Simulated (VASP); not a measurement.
# Mo2N (R-3m) in VASP: notebook

Runs on Mo2N. Level: PBEsol. Tasks: single point.

Everything below comes from runs of VASP 6.6.1. Logs are shortened: lines on timing, memory, paths and dates and some standing lists are left out, and cuts for length are marked.

**1. The cell of the first run**

The structure is trigonal, space group R-3m (No. 166). Conventional cell: a = 2.587 Å, b = 2.587 Å, c = 14.775 Å, α = 90.00°, β = 90.00°, γ = 120.00°. Within 2.8 Å of Mo (site symmetry 3m) lie 3 N at 2.00 Å and 9 Mo at 2.59 to 2.71 Å. N (site symmetry -3m) has 6 Mo at 2.00 Å and 6 N at 2.59 Å within 2.7 Å.

**2. Single point, PBEsol (strain -0.1000 x Voigt [1, 1, 0, 0, 0, 0])**

Input file INCAR:

```
PREC = Accurate ; ENCUT = 600
EDIFF = 1E-6 ; ISMEAR = 0
SIGMA = 0.15 ; LREAL = False
LASPH = True ; NELM = 120
ALGO = Normal ; ISIF = 2
LWAVE = False ; LCHARG = False
GGA = PS ; NBANDS = 24
GGA_COMPAT = False
```

Input file KPOINTS:

```
Automatic mesh
0
Gamma
  18 18 18
```

Input file POSCAR:

```
Mo2N
1.0
    1.2933487253      0.7467152347      4.9251273304
   -1.2933487253      0.7467152347      4.9251273304
    0.0000000000     -1.4934304694      4.9251273304
Mo N
2 1
Direct
    0.2432557723      0.2432557723      0.2432557723
    0.7567442277      0.7567442277      0.7567442277
    0.0000000000      0.0000000000      0.0000000000
```

Potentials or basis: VASP PAW PBE potentials, release 64 (Mo_sv, N).

Run with:

```sh
$ cat potpaw_PBE.64/Mo_sv/POTCAR potpaw_PBE.64/N/POTCAR > POTCAR
$ mpirun -np 1 vasp_std > vasp.out
```

OUTCAR:

```text
PREC = Accurate
   ENCUT = 600
   EDIFF = 1E-6
   ISMEAR = 0
   LREAL = False
   LASPH = True
   NELM = 120
   ISIF = 2
   GGA = PS

 ion  position               nearest neighbor table
   1  0.243  0.243  0.243-   3 2.00   3 2.00   3 2.00   2 2.71   2 2.71   2 2.71   2 3.05   2 3.05
                             2 3.05
   2  0.757  0.757  0.757-   3 2.00   3 2.00   3 2.00   1 2.71   1 2.71   1 2.71   1 3.05   1 3.05
                             1 3.05
   3  0.000  0.000  0.000-   2 2.00   1 2.00   2 2.00   2 2.00   1 2.00   1 2.00

  LATTYP: Found a trigonal (rhomboedric) cell.
 ALAT       =     5.1465730139
 COS(alpha) =     0.8736937045

  Lattice vectors:

 A1 = (   1.2933487253,   0.7467152347,   4.9251273304)
 A2 = (  -1.2933487253,   0.7467152347,   4.9251273304)
 A3 = (   0.0000000000,  -1.4934304694,   4.9251273304)

Analysis of symmetry for initial positions (statically):
=====================================================================
 Subroutine PRICEL returns:
 Original cell was already a primitive cell.

 Routine SETGRP: Setting up the symmetry group for a
 trigonal (rhombohedral) supercell.

 Subroutine GETGRP returns: Found 12 space group operations
 (whereof 12 operations were pure point group operations)
 out of a pool of 12 trial point group operations.

The static configuration has the point symmetry D_3d.

Analysis of symmetry for dynamics (positions and initial velocities):
=====================================================================
 Subroutine PRICEL returns:
 Original cell was already a primitive cell.

 Routine SETGRP: Setting up the symmetry group for a
 trigonal (rhombohedral) supercell.

 Subroutine GETGRP returns: Found 12 space group operations
 (whereof 12 operations were pure point group operations)
 out of a pool of 12 trial point group operations.

The dynamic configuration has the point symmetry D_3d.

 Subroutine INISYM returns: Found 12 space group operations
 (whereof 12 operations are pure point group operations),
 and found     1 'primitive' translations

----------------------------------------------------------------------------------------

                                     Primitive cell

  volume of cell :      28.5390

  direct lattice vectors                    reciprocal lattice vectors
     1.293348725  0.746715235  4.925127330     0.386593337  0.223199767  0.067680145
    -1.293348725  0.746715235  4.925127330    -0.386593337  0.223199767  0.067680145
     0.000000000 -1.493430469  4.925127330     0.000000000 -0.446399535  0.067680145

  length of vectors
     5.146573014  5.146573014  5.146573014     0.451500993  0.451500993  0.451500993

  position of ions in fractional coordinates (direct lattice)
     0.243255772  0.243255772  0.243255772
     0.756744228  0.756744228  0.756744228
     0.000000000  0.000000000  0.000000000

  ion indices of the primitive-cell ions
   primitive index   ion index
                 1           1
                 2           2
                 3           3

----------------------------------------------------------------------------------------

 KPOINTS: Automatic mesh

Automatic generation of k-mesh.
 Grid dimensions read from file:
 generate k-points for:   18   18   18

 Generating k-lattice:

  Cartesian coordinates                     Fractional coordinates (reciprocal lattice)
     0.021477408  0.012399987  0.003760008     0.055555556  0.000000000  0.000000000
    -0.021477408  0.012399987  0.003760008     0.000000000  0.055555556  0.000000000
     0.000000000 -0.024799974  0.003760008     0.000000000  0.000000000  0.055555556

  Length of vectors
     0.025083388  0.025083388  0.025083388

  Shift w.r.t. Gamma in fractional coordinates (k-lattice)
     0.000000000  0.000000000  0.000000000

 Subroutine IBZKPT returns following result:
 ===========================================

 Found    580 irreducible k-points:

 Following reciprocal coordinates:
            Coordinates               Weight
  0.000000  0.000000  0.000000      1.000000
  0.055556 -0.000000  0.000000      6.000000
  0.111111 -0.000000  0.000000      6.000000
  0.166667 -0.000000  0.000000      6.000000
  0.222222  0.000000  0.000000      6.000000
  0.277778 -0.000000  0.000000      6.000000
[... 16 lines left out ...]
 -0.277778  0.055556  0.000000     12.000000
 -0.222222  0.055556 -0.000000     12.000000
 [... further k-points ...]
   k-points           NKPTS =    580   k-points in BZ     NKDIM =    580   number of bands    NBANDS=     24
   number of dos      NEDOS =    301   number of ions     NIONS =      3
   total plane-waves  NPLWV =  74088
   dimension x,y,z NGX =    42 NGY =   42 NGZ =   42
   dimension x,y,z NGXF=    84 NGYF=   84 NGZF=   84
   ions per type =               2   1
   NGX,Y,Z   is equivalent  to a cutoff of  13.57, 13.57, 13.57 a.u.
   NGXF,Y,Z  is equivalent  to a cutoff of  27.13, 27.13, 27.13 a.u.
 SYSTEM =  unknown system
   PREC   = accura    normal or accurate (medium, high low for compatibility)
   ISTART =      0    job   : 0-new  1-cont  2-samecut
   ICHARG =      2    charge: 1-file 2-atom 10-const
   ISPIN  =      1    spin polarized calculation?
   LNONCOLLINEAR =      F non collinear calculations
   LSORBIT =      F    spin-orbit coupling
   LASPH  =      T    aspherical Exc in radial PAW
   ENCUT  =  600.0 eV  44.10 Ry    6.64 a.u.  10.28 10.28 10.28*2*pi/ulx,y,z
   NELM   =    120;   NELMIN=  2; NELMDL= -5     # of ELM steps
   EDIFF  = 0.1E-05   stopping-criterion for ELM
   LREAL  =      F    real-space projection
   EDIFFG = 0.1E-04   stopping-criterion for IOM
   NSW    =      0    number of steps for IOM
   IBRION =     -1    ionic relax: 0-MD 1-quasi-New 2-CG
   NFREE  =      0    steps in history (QN), initial steepest desc. (CG)
   ISIF   =      2    stress and relaxation
   ISYM   =      2    0-nonsym 1-usesym 2-fastsym
   POTIM  = 0.5000    time-step for ionic-motion
   TEBEG  =    0.0;   TEEND  =   0.0 temperature during run
   PSTRESS=    0.0 pullay stress
   NELECT =      33.0000    total number of electrons
   NUPDOWN=      -1.0000    fix difference up-down
   EMIN   =  10.00;   EMAX   =-10.00  energy-range for DOS
   EFERMI =   0.00;   METHOD = LEGACY
   ISMEAR =     0;   SIGMA  =   0.15  broadening in eV -4-tet -1-fermi 0-gaus
   EFERMI_NEDOS =   21; number of points for ismear=-14 and -15
   IALGO  =     38    algorithm
   IMIX   =      4    mixing-type and parameters
     AMIX     =   0.40;   BMIX     =  1.00
     AMIX_MAG =   1.60;   BMIX_MAG =  1.00
  volume/ion in A,a.u.               =       9.51        64.20
  Fermi-wavevector in a.u.,A,eV,Ry     =   1.718303  3.247121 40.172077  2.952564
  Thomas-Fermi vector in A             =   2.795141
   LORBIT       =      0    0 simple, 1 ext, 2 COOP (PROOUT), +10 PAW based schemes
   GGA     = PS    functional components
   LHFCALC =     F    Hartree Fock is set to
   AEXX    =    0.0000 exact exchange contribution
   IVDW    =     0    specifies the selected vdW correction
   LEPSILON=     F    determine dielectric tensor
   LRPA    =     F    only Hartree local field effects (RPA)
 non-spin polarized calculation
 Gauss-broadening in eV      SIGMA  =   0.15
  energy-cutoff  :      600.00
  volume of cell :       28.54
 maximum number of plane-waves:       968
 NGX is ok and might be reduce to    42
   NGX = 21   NGY = 21   NGZ = 21

 number of electron      33.0000000 magnetization

 Free energy of the ion-electron system (eV)
  ---------------------------------------------------
  ext. energy  EPLUGINS =         0.00000000
  ---------------------------------------------------
  free energy    TOTEN  =       -31.02258329 eV

  energy without entropy =      -31.00408011  energy(sigma->0) =      -31.01333170

 E-fermi :  16.8242     XC(G=0): -15.0955

 val. band max:       16.8219447974   @ k =  -0.2222  -0.2222   0.0556
 cond. band min:      16.8242946286   @ k =   0.2222   0.1111   0.1111
 fundamental gap:      0.0023498312
 Fermi energy:        16.8242151621

 k-point     1 :       0.0000    0.0000    0.0000
  band No.  band energies     occupation
      1     -44.8341      2.00000
      2     -44.5809      2.00000
      3     -20.0018      2.00000
      4     -18.3025      2.00000
      5     -17.7185      2.00000
      6     -17.7185      2.00000
[... 16 lines left out ...]
     23      21.5043      0.00000
     24      25.1173      0.00000

 k-point     2 :       0.0556   -0.0000    0.0000
  band No.  band energies     occupation
      1     -44.8194      2.00000
      2     -44.5698      2.00000
      3     -19.9754      2.00000
      4     -18.3057      2.00000
      5     -17.7912      2.00000
      6     -17.7354      2.00000
[... 16 lines left out ...]
     23      21.5700      0.00000
     24      25.5217      0.00000

 k-point     3 :       0.1111   -0.0000    0.0000
  band No.  band energies     occupation
      1     -44.7767      2.00000
      2     -44.5376      2.00000
      3     -19.8980      2.00000
      4     -18.3264      2.00000
      5     -17.9875      2.00000
      6     -17.9174      2.00000
[... 16 lines left out ...]
     23      21.7769      0.00000
     24      26.5476      0.00000

 k-point     4 :       0.1667   -0.0000    0.0000
  band No.  band energies     occupation
      1     -44.7103      2.00000
      2     -44.4884      2.00000
      3     -19.7748      2.00000
      4     -18.4550      2.00000
      5     -18.2688      2.00000
      6     -18.1842      2.00000
[... 16 lines left out ...]
     23      22.1162      0.00000
     24      27.8691      0.00000

 k-point     5 :       0.2222    0.0000    0.0000
  band No.  band energies     occupation
      1     -44.6266      2.00000
      2     -44.4284      2.00000
      3     -19.6142      2.00000
      4     -18.7890      2.00000
      5     -18.6802      2.00000
      6     -18.2479      2.00000
[... 16 lines left out ...]
     23      22.5273      0.00000
     24      28.6282      0.00000

 k-point     6 :       0.2778   -0.0000    0.0000
  band No.  band energies     occupation
      1     -44.5343      2.00000
      2     -44.3656      2.00000
      3     -19.4290      2.00000
      4     -19.1749      2.00000
      5     -19.1020      2.00000
      6     -18.2831      2.00000
[... 16 lines left out ...]
     23      22.9276      0.00000
     24      28.4406      0.00000
[... 379 lines left out ...]
 k-point    21 :      -0.3889    0.0556    0.0000
  band No.  band energies     occupation
      1     -44.3284      2.00000
      2     -44.2475      2.00000
      3     -19.9187      2.00000
      4     -19.8850      2.00000
      5     -18.9411      2.00000
      6     -18.4435      2.00000
[... 16 lines left out ...]
     23      24.6639      0.00000
     24      28.3960      0.00000

 k-point    22 :      -0.3333    0.0556   -0.0000
  band No.  band energies     occupation
      1     -44.3980      2.00000
      2     -44.2794      2.00000
      3     -19.6810      2.00000
      4     -19.6450      2.00000
      5     -19.1315      2.00000
      6     -18.3583      2.00000
[... 16 lines left out ...]
     23      23.8816      0.00000
     24      28.3448      0.00000

 k-point    23 :      -0.2778    0.0556    0.0000
  band No.  band energies     occupation
      1     -44.4834      2.00000
      2     -44.3292      2.00000
      3     -19.3611      2.00000
      4     -19.3278      2.00000
      5     -19.3108      2.00000
      6     -18.2967      2.00000
[... 16 lines left out ...]
     23      23.2436      0.00000
     24      28.4086      0.00000

 k-point    24 :      -0.2222    0.0556   -0.0000
  band No.  band energies     occupation
      1     -44.5749      2.00000
      2     -44.3894      2.00000
      3     -19.5214      2.00000
      4     -18.9886      2.00000
      5     -18.9177      2.00000
      6     -18.2556      2.00000
[... 16 lines left out ...]
     23      22.7790      0.00000
     24      28.6070      0.00000

 [... further k-points ...]

------------------------ aborting loop because EDIFF is reached ----------------------------------------

  FORCE on cell =-STRESS in cart. coord.  units (eV):
  Direction    XX          YY          ZZ          XY          YZ          ZX
  --------------------------------------------------------------------------------------
  -------------------------------------------------------------------------------------
  Total       22.8957304     22.8957304     15.0838444      0.0000000      0.0000000      0.0000000
  in kB     1285.3627834   1285.3627834    846.8047035      0.0000000      0.0000000      0.0000000
  external PRESSURE =    1139.1767568 kB  Pullay stress =       0.0000000 kB

 VOLUME and BASIS-vectors are now :
 -----------------------------------------------------------------------------
  energy-cutoff  :      600.00
  volume of cell :       28.54
      direct lattice vectors                 reciprocal lattice vectors
     1.293348725  0.746715235  4.925127330     0.386593337  0.223199767  0.067680145
    -1.293348725  0.746715235  4.925127330    -0.386593337  0.223199767  0.067680145
     0.000000000 -1.493430469  4.925127330     0.000000000 -0.446399535  0.067680145

 POSITION                                       TOTAL-FORCE (eV/Angst)
 -----------------------------------------------------------------------------------
      0.00000      0.00000      3.59420        -0.000000      0.000000     -1.911091
      0.00000      0.00000     11.18119        -0.000000      0.000000      1.911091
      0.00000      0.00000      0.00000         0.000000     -0.000000     -0.000000
 -----------------------------------------------------------------------------------
    total drift:                               -0.000000     -0.000000      0.000000

  FREE ENERGIE OF THE ION-ELECTRON SYSTEM (eV)
  ---------------------------------------------------
  free  energy   TOTEN  =       -31.0225832950 eV

  energy  without entropy=      -31.0040801103  energy(sigma->0) =      -31.01333170
```

Wall time 16 min (1 thread of Oxide Virtual Turin-like, shared host); peak memory 0.55 GiB.

What came out:

```yaml
Free_energy: -31.0226 eV
Pressure: 113.9 GPa
Largest_force: 1.911 eV/Å
Band_gap_on_the_k_mesh: zero (an odd number of electrons rules out a gap without spin polarisation)
```

Forces in eV/Å, atoms in the order of the input:
```
Mo   0.000  0.000 -1.911
Mo   0.000  0.000  1.911
N    0.000  0.000  0.000
```

Levels at points of the mesh, in eV from the Fermi level:
| k point | band 12 | band 13 | band 14 | band 15 | band 16 | band 17 | band 18 | band 19 | band 20 | band 21 |
| --- | --- | --- | --- | --- | --- | --- | --- | --- | --- | --- |
| (0.00, 0.00, 0.00) | -5.76 | -4.95 | -2.92 | -1.87 | -1.87 | -1.45 | 0.81 | 0.81 | 0.92 | 0.92 |
| (0.50, 0.00, 0.00) | -6.11 | -6.09 | -4.49 | -1.89 | -0.93 | -0.31 | 3.37 | 4.79 | 4.83 | 5.54 |
| (0.50, 0.50, 0.00) | -6.83 | -6.51 | -3.19 | -2.08 | 0.38 | 2.52 | 2.84 | 3.64 | 4.93 | 5.08 |
| (0.50, 0.50, 0.50) | -5.55 | -5.55 | -2.86 | -2.05 | -2.05 | -0.61 | -0.31 | -0.31 | 1.81 | 1.81 |

Caveat: the cell differs from its parent crystal (strain -0.1000 x Voigt [1, 1, 0, 0, 0, 0]); the stress differs along the axes, from 85 to 129 GPa; the PAW data sets were made with another functional, which shifts forces and pressure a little.

(Continued in part 2 of 2.)
